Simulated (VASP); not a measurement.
Write the native input for VASP 6.6.1 that does the following.

```yaml
Task: single point
Functional: PBE
Dispersion: D3(BJ)
Potentials_or_basis: VASP PAW PBE potentials, release 64 (Cl, Y_sv)
Cutoff: 520 eV
k_mesh: 15 × 15 × 1
Occupations: gaussian, width 0.1 eV
Spin: no spin polarisation
Dipole_correction: yes
Further_INCAR_settings: ALGO = Normal; EDIFF = 1e-06; NBANDS = 26
```

The structure of YCl lies in POSCAR:

```
YCl
1.0
    3.6892221117      0.0000000000      0.0000000000
   -1.8446110558      3.1949600689      0.0000000000
    0.0000000000      0.0000000000     38.6695889373
Cl Y
2 2
Direct
    0.0000000000      0.0000000000      0.4180907447
    0.0000000000      0.0000000000      0.5819092553
    0.3333333333      0.6666666667      0.4635034120
    0.6666666667      0.3333333333      0.5364965880
```

The input as run:

INCAR

```
PREC = Accurate ; ENCUT = 520
EDIFF = 1E-6 ; ISMEAR = 0
SIGMA = 0.1 ; LREAL = F
LASPH = T ; NELM = 60
ALGO = Normal ; ISIF = 2
LWAVE = F ; LCHARG = F
LDIPOL = T ; IDIPOL = 3
DIPOL = 0.5 0.5 0.500 ; GGA = PE
IVDW = 12 ; NBANDS = 26
```

KPOINTS

```
regular mesh
0
Gamma
  15 15 1
```

Potentials or basis: VASP PAW PBE potentials, release 64 (Cl, Y_sv).

Command:

```sh
$ cat potpaw_PBE.64/Cl/POTCAR potpaw_PBE.64/Y_sv/POTCAR > POTCAR
$ mpirun -np 1 vasp_std > vasp.out
```

Results of the run:

```
Largest force              : 0.066 eV/Å
Band gap on the k mesh     : none (metal or under the smearing width)
Dispersion energy per atom : -0.215 eV
```

Wall time 5.4 min on 1 thread of Intel(R) Xeon(R) 6975P-C (Granite Rapids), with other jobs on the host, peak memory 0.69 GiB.
